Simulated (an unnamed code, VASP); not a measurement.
**H23C11 (amorphous polyisobutylene at 500 K): VASP beside the unnamed code**

Aim: how closely do two programs agree when they are given the same cell, functional and k mesh? The cell is taken from a series of runs on this material, whose earlier steps may have relaxed, scaled, displaced or heated it; both programs get it as it stands.

Main program and level: unnamed code; plane waves, with VASP 6.6.1 beside it; r2SCAN with D3(BJ).

**1. The starting structure**

The cell holds 136 atoms: 44 C and 92 H. Its edges and angles: a = 10.986 Å, b = 10.986 Å, c = 10.986 Å, α = 90.0°, β = 90.0°, γ = 90.0°. As first built, before any earlier steps moved the atoms or strained the cell (in the runner's words): 2 polyisobutylene chains of 5 units placed at random, at 0.778 g/cm^3; overlaps pushed apart, then 20 ps at 800 K with MMFF94 bonds, angles, torsions, charges and radii (Halgren, J. Comput. Chem. 17, 490 (1996)) in harmonic and 12-6 forms; charges of ions scaled by 0.8. Snapshot after 30 ps at 500 K and fixed volume.

**2. The unnamed code: single point, r2SCAN with D3(BJ)**

The unnamed code runs on its default PAW (the set named soft_2) files.

With cell and atoms fixed, the geometry can't cause a difference; cores, projectors, grids and the points listed under the comparison can.

Contents of input.yaml:

```yaml
crystal:
  lattice:
    - [10.98597, 0.0, 0.0]
    - [0.0, 10.98597, 0.0]
    - [0.0, 0.0, 10.98597]
  atoms:
    - { symbol: C, position: [0.13909, 0.89316, 0.30712] }
    - { symbol: C, position: [0.16331, 0.80153, 0.40416] }
    - { symbol: C, position: [0.12936, 0.66709, 0.38064] }
    - { symbol: C, position: [0.06062, 0.65191, 0.25855] }
    - { symbol: C, position: [0.04685, 0.62537, 0.47779] }
    - { symbol: C, position: [0.24496, 0.58209, 0.36464] }
    - { symbol: C, position: [0.31793, 0.52288, 0.4725] }
    - { symbol: C, position: [0.43622, 0.4877, 0.40268] }
    - { symbol: C, position: [0.35234, 0.62579, 0.56035] }
    - { symbol: C, position: [0.2334, 0.42431, 0.54071] }
    - { symbol: C, position: [0.29714, 0.31346, 0.6025] }
    - { symbol: C, position: [0.34744, 0.23394, 0.50449] }
    - { symbol: C, position: [0.3953, 0.36366, 0.6888] }
    - { symbol: C, position: [0.20242, 0.25871, 0.69187] }
    - { symbol: C, position: [0.2407, 0.13936, 0.76896] }
    - { symbol: C, position: [0.22138, 0.03635, 0.68111] }
    - { symbol: C, position: [0.36564, 0.12593, 0.80942] }
    - { symbol: C, position: [0.15513, 0.1283, 0.88095] }
    - { symbol: C, position: [0.17533, 0.19654, 0.00074] }
    - { symbol: C, position: [0.05264, 0.19189, 0.05759] }
    - { symbol: C, position: [0.21512, 0.32805, 0.99216] }
    - { symbol: C, position: [0.26078, 0.12447, 0.08429] }
    - { symbol: H, position: [0.16968, 0.99304, 0.33246] }
    - { symbol: H, position: [0.04068, 0.90624, 0.27746] }
    - { symbol: H, position: [0.20899, 0.86139, 0.23944] }
    - { symbol: H, position: [0.11854, 0.84269, 0.49188] }
    - { symbol: H, position: [0.26483, 0.80441, 0.41594] }
    - { symbol: H, position: [0.11819, 0.66535, 0.17792] }
    - { symbol: H, position: [0.97617, 0.70447, 0.24291] }
    - { symbol: H, position: [0.03753, 0.5548, 0.2469] }
[... 100 atom lines left out ...]
    - { symbol: H, position: [0.79949, 0.36366, 0.93944] }
    - { symbol: H, position: [0.80736, 0.49297, 0.87856] }
    - { symbol: H, position: [0.88397, 0.47317, 0.0122] }
    - { symbol: H, position: [0.52623, 0.43301, 0.96011] }
    - { symbol: H, position: [0.52896, 0.44654, 0.1248] }
    - { symbol: H, position: [0.60075, 0.33003, 0.0385] }
kpoints:
  mp_grid: { grid: [1, 1, 1] }
hamiltonian:
  xc: r2scan
  dispersion: d3bj
scf:
  occupations: { method: fixed }
output:
  forces: true
  stress: true
  populations: true
  dos:
    method: { smearing: { sigma: 0.08 } }
    de: 0.1
    projected: { site_lists: { C: [C], H: [H] } }
  eigenvalues: true
  write_density: true
  write_potential: true
  volumetric_format: npy
```

Run with:

```bash
$ dft run input.yaml --threads 8 --pin off --max-ram 15872MiB --backend cpu --events-out ev --progress --plain --runs-dir out
```

Numbers of over 12 decimals in the logs are rounded to 6 here.

Output:

```text
Warning: the engine holds no damping parameters fitted to this dispersion correction and functional, so the run takes those fitted to r2scan beside the three-body term, which d3bj leaves out (hamiltonian.dispersion, under Limitations)
Engine: dft, aarch64-unknown-linux-gnu
Pseudopotentials: kind: paw
Pseudopotential: C, paw, valence charge 4, recommended cutoff 500 eV (meta_gga), C.paw
Pseudopotential: H, paw, valence charge 1, recommended cutoff 500 eV (meta_gga), H.paw
Functional definition: r2SCAN
  parameter k0 = 0.174
  parameter k1 = 0.065
  parameter a1 = 4.9479
  exchange = r2scan_x(k0 = k0, k1 = k1, a1 = a1)
  correlation = r2scan_c
Crystal: 136 atoms, lattice volume = 1325.914 Å³
Basis set: ecut = 500 eV, 33641 PW (Γ), exchange–correlation on 324×324×324 points (64 copies of the dense FFT grid, shifted against one another)
Bands: 270, of which v1, the nominal top of the filled ones, is band 134 counted from 1 (133 counted from 0)
Symmetry: 1 space group operations
Space group: P1 (ITA 1), of the structure as read, at distance tolerance 1.1e-4 Å
k-points: 1
Non-local potential: C, projectors of the file, l = 0: 2, l = 1: 2, l = 2: 1
Non-local potential: H, projectors of the file, l = 0: 2, l = 1: 1
PAW form: soft (Blöchl's): semilocal exchange-correlation on the pseudo side does not see the compensation charge
PAW frozen core: C, regenerated for the run's functional (the file was generated under x = pbe(κ = 0.804, μ = 0.219515), c = pbe(β = 0.066725))
PAW one-centre angular grid: C, 302 points (default); XC on 239 of its mesh's 2573 points in the sphere
PAW one-centre angular grid: H, 302 points (default); XC on 160 Gauss nodes
Initial density: superposition of atomic densities (neutral atoms: chi_scale 0, normalization atom), corrected by the library's trained network
Initial wavefunctions: pseudopotential atomic-orbital guess
Functional: x = r2scan, c = r2scan; τ floored in thin density (d = 2e-4 eV/Å³)
SCF iter   1: F=—  HF=-12558.304498 eV  |F-HF|=—  |Δ(HF+E_count)|=         —  Δρ=6.32e-3  dr2=4.46e-1  dr2_τ=9.76e0  ethr=1.77e-3  ⟨swp⟩=4.0  Hψ=939  notcnv=0  defer=131
preconditioner: auto → Resta (q_TF=auto, 2.090 Å⁻¹)  ε∞=2.1  [insulator: Δε(μ)=5.023 eV  Ē_g=16.176 eV  n_scr=202 (ndim 8)  ℏωp=16.7 eV  f_vac=0.279  ε∞_Penn≈2.1]
SCF iter   2: F=—  HF=-12556.236134 eV  |F-HF|=—  |Δ(HF+E_count)|=    2.07e0  Δρ=3.19e-3  dr2=1.00e-1  dr2_τ=5.73e-3  ethr=1.67e-4  ⟨swp⟩=3.0  Hψ=453  notcnv=0  defer=134
SCF iter   3: F=—  HF=-12556.254874 eV  |F-HF|=—  |Δ(HF+E_count)|=   1.87e-2  Δρ=7.12e-4  dr2=1.06e-2  dr2_τ=9.69e-4  ethr=3.74e-5  ⟨swp⟩=3.0  Hψ=243  notcnv=0  defer=134
SCF iter   4: F=—  HF=-12556.263272 eV  |F-HF|=—  |Δ(HF+E_count)|=   8.40e-3  Δρ=2.96e-4  dr2=1.81e-3  dr2_τ=2.58e-4  ethr=3.97e-6  ⟨swp⟩=3.0  Hψ=277  notcnv=0  defer=134
SCF iter   5: F=—  HF=-12556.266694 eV  |F-HF|=—  |Δ(HF+E_count)|=   3.42e-3  Δρ=1.02e-4  dr2=2.41e-4  dr2_τ=1.08e-5  ethr=6.76e-7  ⟨swp⟩=3.0  Hψ=275  notcnv=0  defer=134
SCF iter   6: F=—  HF=-12556.267897 eV  |F-HF|=—  |Δ(HF+E_count)|=   1.20e-3  Δρ=2.27e-5  dr2=1.14e-5  dr2_τ=9.09e-7  ethr=8.98e-8  ⟨swp⟩=3.0  Hψ=263  notcnv=0  defer=134
SCF iter   7: F=—  HF=-12556.269522 eV  |F-HF|=—  |Δ(HF+E_count)|=   1.62e-3  Δρ=1.19e-5  dr2=2.52e-6  dr2_τ=2.80e-7  ethr=4.26e-9  ⟨swp⟩=2.0  Hψ=404  notcnv=0  defer=134
SCF iter   8: F=—  HF=-12556.269528 eV  |F-HF|=—  |Δ(HF+E_count)|=   6.18e-6  Δρ=2.63e-6  dr2=1.39e-7  dr2_τ=9.71e-9  ethr=9.40e-10  ⟨swp⟩=2.0  Hψ=276  notcnv=0  defer=134
SCF iter   9: F=-12556.269529 eV  HF=-12556.269529 eV  |F-HF|=7.41e-8  |Δ(HF+E_count)|=   1.31e-6  Δρ=8.13e-7  dr2=1.28e-8  dr2_τ=1.09e-9  ethr=3.73e-11  ⟨swp⟩=23.0  Hψ=2854  notcnv=0
SCF 1 converged in 9 iterations: F = -12556.269529 eV  dr2 = 1.28e-8
  greatest PAW one-centre occupation: 0.692 electrons in one spin orbital (limit 2), on the C atom at site 76 (counted from 0), in its partial waves of l = 0
[...]
atom  85  C      0.59697569    -2.54548102     0.95365572
  atom  86  C      0.25429845     1.84235120     0.83998500
  atom  87  C      4.06111075     1.11990957     1.35441362
  atom  88  C     -0.34536793    -0.43981246    -0.64326793
  atom  89  C     -0.13005063     0.22499797     0.74357433
  atom  90  C     -3.22836662     0.02976707     0.81117097
  atom  91  H      0.68558129    -0.34840054    -0.14160651
  atom  92  H      0.66351551     1.30470343    -0.57486687
  atom  93  H      0.11396768    -0.05625211     0.66331596
  atom  94  H      0.10371968    -0.27906974     0.61416832
  atom  95  H     -0.26925625     0.14173112    -0.14048181
  atom  96  H     -0.28936699    -0.44264831    -2.50944604
  atom  97  H     -0.61135064    -0.04466833    -0.35821705
  atom  98  H     -0.27461981     0.37428590     0.55439049
  atom  99  H      0.05206558     0.20006871     0.55086798
  atom 100  H      0.23341415    -0.32843244    -0.48574626
  atom 101  H      1.49948614    -0.47106879     0.41261162
  atom 102  H      1.37390509     0.49341048    -1.19875094
  atom 103  H     -0.59096940     1.20817204     0.22868819
  atom 104  H      0.15729879     0.05850186     0.54542868
  atom 105  H      0.25549456    -1.93784691    -0.28585521
  atom 106  H     -0.11266262     1.71552891     0.89980163
  atom 107  H     -0.29682621     2.07675086     2.39852605
  atom 108  H      2.63974072     0.85498117    -0.35051946
[...]
atom 129  H      0.72042700    -1.18300716     0.18510209
  atom 130  H     -1.15072300     0.81763048     0.48519943
  atom 131  H     -0.58619615    -1.03717069     0.72917032
  atom 132  H     -0.19933491     1.52206614    -1.44290373
  atom 133  H      0.08451621     0.17773452     0.08619091
  atom 134  H     -0.62599888     0.61392339    -0.55447129
  atom 135  H     -0.08314619    -0.55443939    -1.23754103
  atom 136  H      0.70190682    -0.73832056     0.39528799
  max |Σ_I F_I| component: 9.41e-5 eV/Å
--- Stress (GPa, compression-positive) ---
        2.014380       0.478728       0.516088
        0.478728       2.246915      -1.625340
        0.516088      -1.625341      -0.508147
  P = ⅓ Tr σ = 1.2510 GPa (12.510 kbar)
--- Band table (eV) ---
  k-point 0: bands = [... 130 lower, -2.7091, -2.6460, -2.1608, -1.9986, 3.2997, 4.2121, 4.2914, 4.3732, ... 132 higher]
--- Löwdin populations: 136 sites ---
  site symbol       q [e]
     0      C      4.4052
     1      C      4.2329
     2      C      3.9121
     3      C      4.4585
     4      C      4.4069
     5      C      4.2718
     6      C      3.9198
     7      C      4.4822
     8      C      4.4689
     9      C      4.2822
    10      C      3.9032
    11      C      4.4631
    12      C      4.4764
    13      C      4.2739
    14      C      3.9109
    15      C      4.4744
    16      C      4.4600
    17      C      4.3007
    18      C      3.8962
    19      C      4.4720
    20      C      4.4426
    21      C      4.4583
    22      H      0.8482
    23      H      0.8442
[...]
128      H      0.8244
   129      H      0.8159
   130      H      0.8093
   131      H      0.7940
   132      H      0.8140
   133      H      0.8226
   134      H      0.8411
   135      H      0.8085
  spilling = 0.011288 (of n_electrons = 268.000000)
```

Elapsed: 19 s, on 8 threads of Arm Neoverse V2, shared host; peak memory 3.1 GiB.

The column dr2 measures how far the density is from self-consistency, as an energy; F and HF (Harris–Foulkes) agree once it is small.

**3. VASP: single point, r2SCAN with D3(BJ)**

The same cell, functional and mesh now go to VASP, with its own data sets.

Lines of VASP's logs that name or quote its potential files are left out.

Contents of INCAR:

```
SYSTEM = H23C11
PREC = Accurate
ENCUT = 660
EDIFF = 1E-06
NELM = 120
ISMEAR = 0
SIGMA = 0.01
LREAL = Auto
ALGO = Normal
METAGGA = R2SCAN
IVDW = 12
VDW_S6 = 1
VDW_S8 = 0.78981345
VDW_A1 = 0.49484001
VDW_A2 = 5.73083694
LASPH = .TRUE.
NBANDS = 229
LORBIT = 11
LWAVE = .FALSE.
LCHARG = .FALSE.
ISIF = 2
GGA_COMPAT = .FALSE.
EFERMI = MIDGAP
LMIXTAU = .TRUE.
```

Contents of POSCAR:

```
H23C11
1.0
   10.9859700000      0.0000000000      0.0000000000
    0.0000000000     10.9859700000      0.0000000000
    0.0000000000      0.0000000000     10.9859700000
C H
44 92
Direct
    0.1390900000      0.8931600000      0.3071200000
    0.1633100000      0.8015300000      0.4041600000
    0.1293600000      0.6670900000      0.3806400000
    0.0606200000      0.6519100000      0.2585500000
    0.0468500000      0.6253700000      0.4777900000
    0.2449600000      0.5820900000      0.3646400000
    0.3179300000      0.5228800000      0.4725000000
    0.4362200000      0.4877000000      0.4026800000
    0.3523400000      0.6257900000      0.5603500000
    0.2334000000      0.4243100000      0.5407100000
    0.2971400000      0.3134600000      0.6025000000
    0.3474400000      0.2339400000      0.5044900000
    0.3953000000      0.3636600000      0.6888000000
    0.2024200000      0.2587100000      0.6918700000
    0.2407000000      0.1393600000      0.7689600000
    0.2213800000      0.0363500000      0.6811100000
    0.3656400000      0.1259300000      0.8094200000
    0.1551300000      0.1283000000      0.8809500000
    0.1753300000      0.1965400000      0.0007400000
    0.0526400000      0.1918900000      0.0575900000
    0.2151200000      0.3280500000      0.9921600000
    0.2607800000      0.1244700000      0.0842900000
    0.7473200000      0.1809700000      0.6712800000
    0.6979600000      0.1007000000      0.5627100000
    0.7917000000      0.0620700000      0.4690600000
    0.8946800000      0.9892400000      0.5286300000
    0.8592800000      0.1753700000      0.4137600000
    0.7378100000      0.9770800000      0.3677200000
    0.6216000000      0.0085700000      0.2889200000
    0.5131900000      0.9763200000      0.3715100000
[... 100 atom lines left out ...]
    0.7994900000      0.3636600000      0.9394400000
    0.8073600000      0.4929700000      0.8785600000
    0.8839700000      0.4731700000      0.0122000000
    0.5262300000      0.4330100000      0.9601100000
    0.5289600000      0.4465400000      0.1248000000
    0.6007500000      0.3300300000      0.0385000000
```

Contents of KPOINTS:

```
Automatic mesh
0
Gamma
1 1 1
0 0 0
```

PAW data sets: C and H (PBE family, release 64).

Run with:

```bash
$ export OMP_NUM_THREADS=3
$ mpirun -np 1 vasp_gam
```

Output:

```text
[banner, memory and clock lines left out]
running    1 mpi-ranks, on    1 nodes
[...]
Offloading initialized ...    1 GPUs detected
[...]
|                                                                             |
|               ----> ADVICE to this user running VASP <----                  |
|                                                                             |
|     You enforced a specific xc type in the INCAR file but a different       |
|     [... a line on the potential file left out ...]
|     I HOPE YOU KNOW WHAT YOU ARE DOING!                                     |
|                                                                             |

 LDA part: xc-table for (None), standard interpolation
 POSCAR, INCAR and KPOINTS ok, starting setup
[...]
entering main loop
       N       E                     dE             d eps       ncg     rms          rms(c)
DAV:   1     0.175135041089E+04    0.17514E+04   -0.14870E+05   458   0.128E+03
DAV:   2    -0.651290886315E+03   -0.24026E+04   -0.22546E+04   591   0.263E+02
DAV:   3    -0.888117516871E+03   -0.23683E+03   -0.23490E+03   580   0.825E+01
DAV:   4    -0.894291790987E+03   -0.61743E+01   -0.61573E+01   596   0.151E+01
[...]
DAV:  20    -0.768205696362E+03   -0.55502E-05   -0.15628E-06   436   0.369E-03    0.246E-03
DAV:  21    -0.768205697531E+03   -0.11681E-05   -0.10788E-06   428   0.298E-03    0.963E-04
DAV:  22    -0.768205697782E+03   -0.25147E-06   -0.53153E-07   420   0.185E-03
   1 F= -.77115388E+03 E0= -.77115388E+03  d E =0.000000E+00
```

OUTCAR, selected parts (step 3):

```text
  FREE ENERGIE OF THE ION-ELECTRON SYSTEM (eV)
  ---------------------------------------------------
  free  energy   TOTEN  =      -771.1538772131 eV

  energy  without entropy=     -771.1538772131  energy(sigma->0) =     -771.15387721
```

The run ends at a pressure of 1.37 GPa, with forces up to 4.8 eV/Å.

**4. Comparison**

Known differences besides the potentials themselves: VASP keeps PBE cores, the unnamed code makes them for the functional; fixed occupations in the unnamed code, narrow Gaussian smearing in VASP; the cutoff is 500 eV in the unnamed code and 660 eV in VASP (PREC = Accurate, projectors in real space). Total energies have different zeros and are not compared.

Both answers:

| quantity | unnamed code | VASP | difference |
| --- | --- | --- | --- |
| pressure (GPa) | 1.25 | 1.37 | -0.12 |
| gap on the k mesh (eV) | 5.298 | 5.308 | -0.009 |

Forces on 10 of the 136 atoms, those with the largest forces and the largest differences (eV/Å; atoms numbered as in POSCAR):

| atom | unnamed code x, y, z | VASP x, y, z |
| --- | --- | --- |
| C9 | -3.410, 0.874, 0.702 | -3.437, 0.845, 0.677 |
| C13 | -2.422, 3.169, -1.157 | -2.459, 3.169, -1.160 |
| C31 | -2.260, -2.197, -1.589 | -2.236, -2.224, -1.574 |
| C33 | 0.894, 1.917, -3.061 | 0.899, 1.891, -3.077 |
| C34 | 0.459, -3.451, -2.046 | 0.434, -3.455, -2.056 |
| C41 | 4.061, 1.120, 1.354 | 4.084, 1.145, 1.340 |
| H59 | 0.624, 2.465, -1.020 | 0.665, 2.521, -1.032 |
| H69 | 2.896, -3.458, 1.460 | 2.942, -3.504, 1.473 |
| H102 | 1.374, 0.493, -1.199 | 1.425, 0.471, -1.239 |
| H111 | -0.717, -1.219, 1.331 | -0.715, -1.287, 1.342 |

The forces differ by 29 meV/Å r.m.s., which is 2.7 % of the r.m.s. force of 1.095 eV/Å (both taken over all components). A gap on the mesh is an upper bound, since the band edges may lie between its points.

**5. What came out**

```yaml
r_m_s_force_difference_single_point_r2scan_with_d3_bj: 2.7 % of the r.m.s. force
```

What this shows: The r.m.s. force difference is 2.7 % of the r.m.s. force (single point, r2SCAN with D3(BJ)), within the 3 % picked in this series as the mark of a large difference. Such differences can come from data sets, numerical settings and the points named under the comparisons, not from the functional's error against experiment.

[Lines on the potential files, build, host, timing and source positions are cut from VASP's logs without a mark.]

[Logs are printed without paths, hosts, clocks, repeated set-up lines and the standing remarks that a program may print on its own settings, such as how far it seeks lower states.]

[Hosts, paths, dates, database ids (printed as entryN), source tags and the programs' standing remarks are cut or masked in the printed files.]

[VASP runs that did not converge can be left out without a line of their own.]

[The MMFF94 radii named for the starting cell were scaled by 0.96; in molecules described by MMFF94, hydrogen bound to N, O or S took a small fixed 12-6 site in their place.]
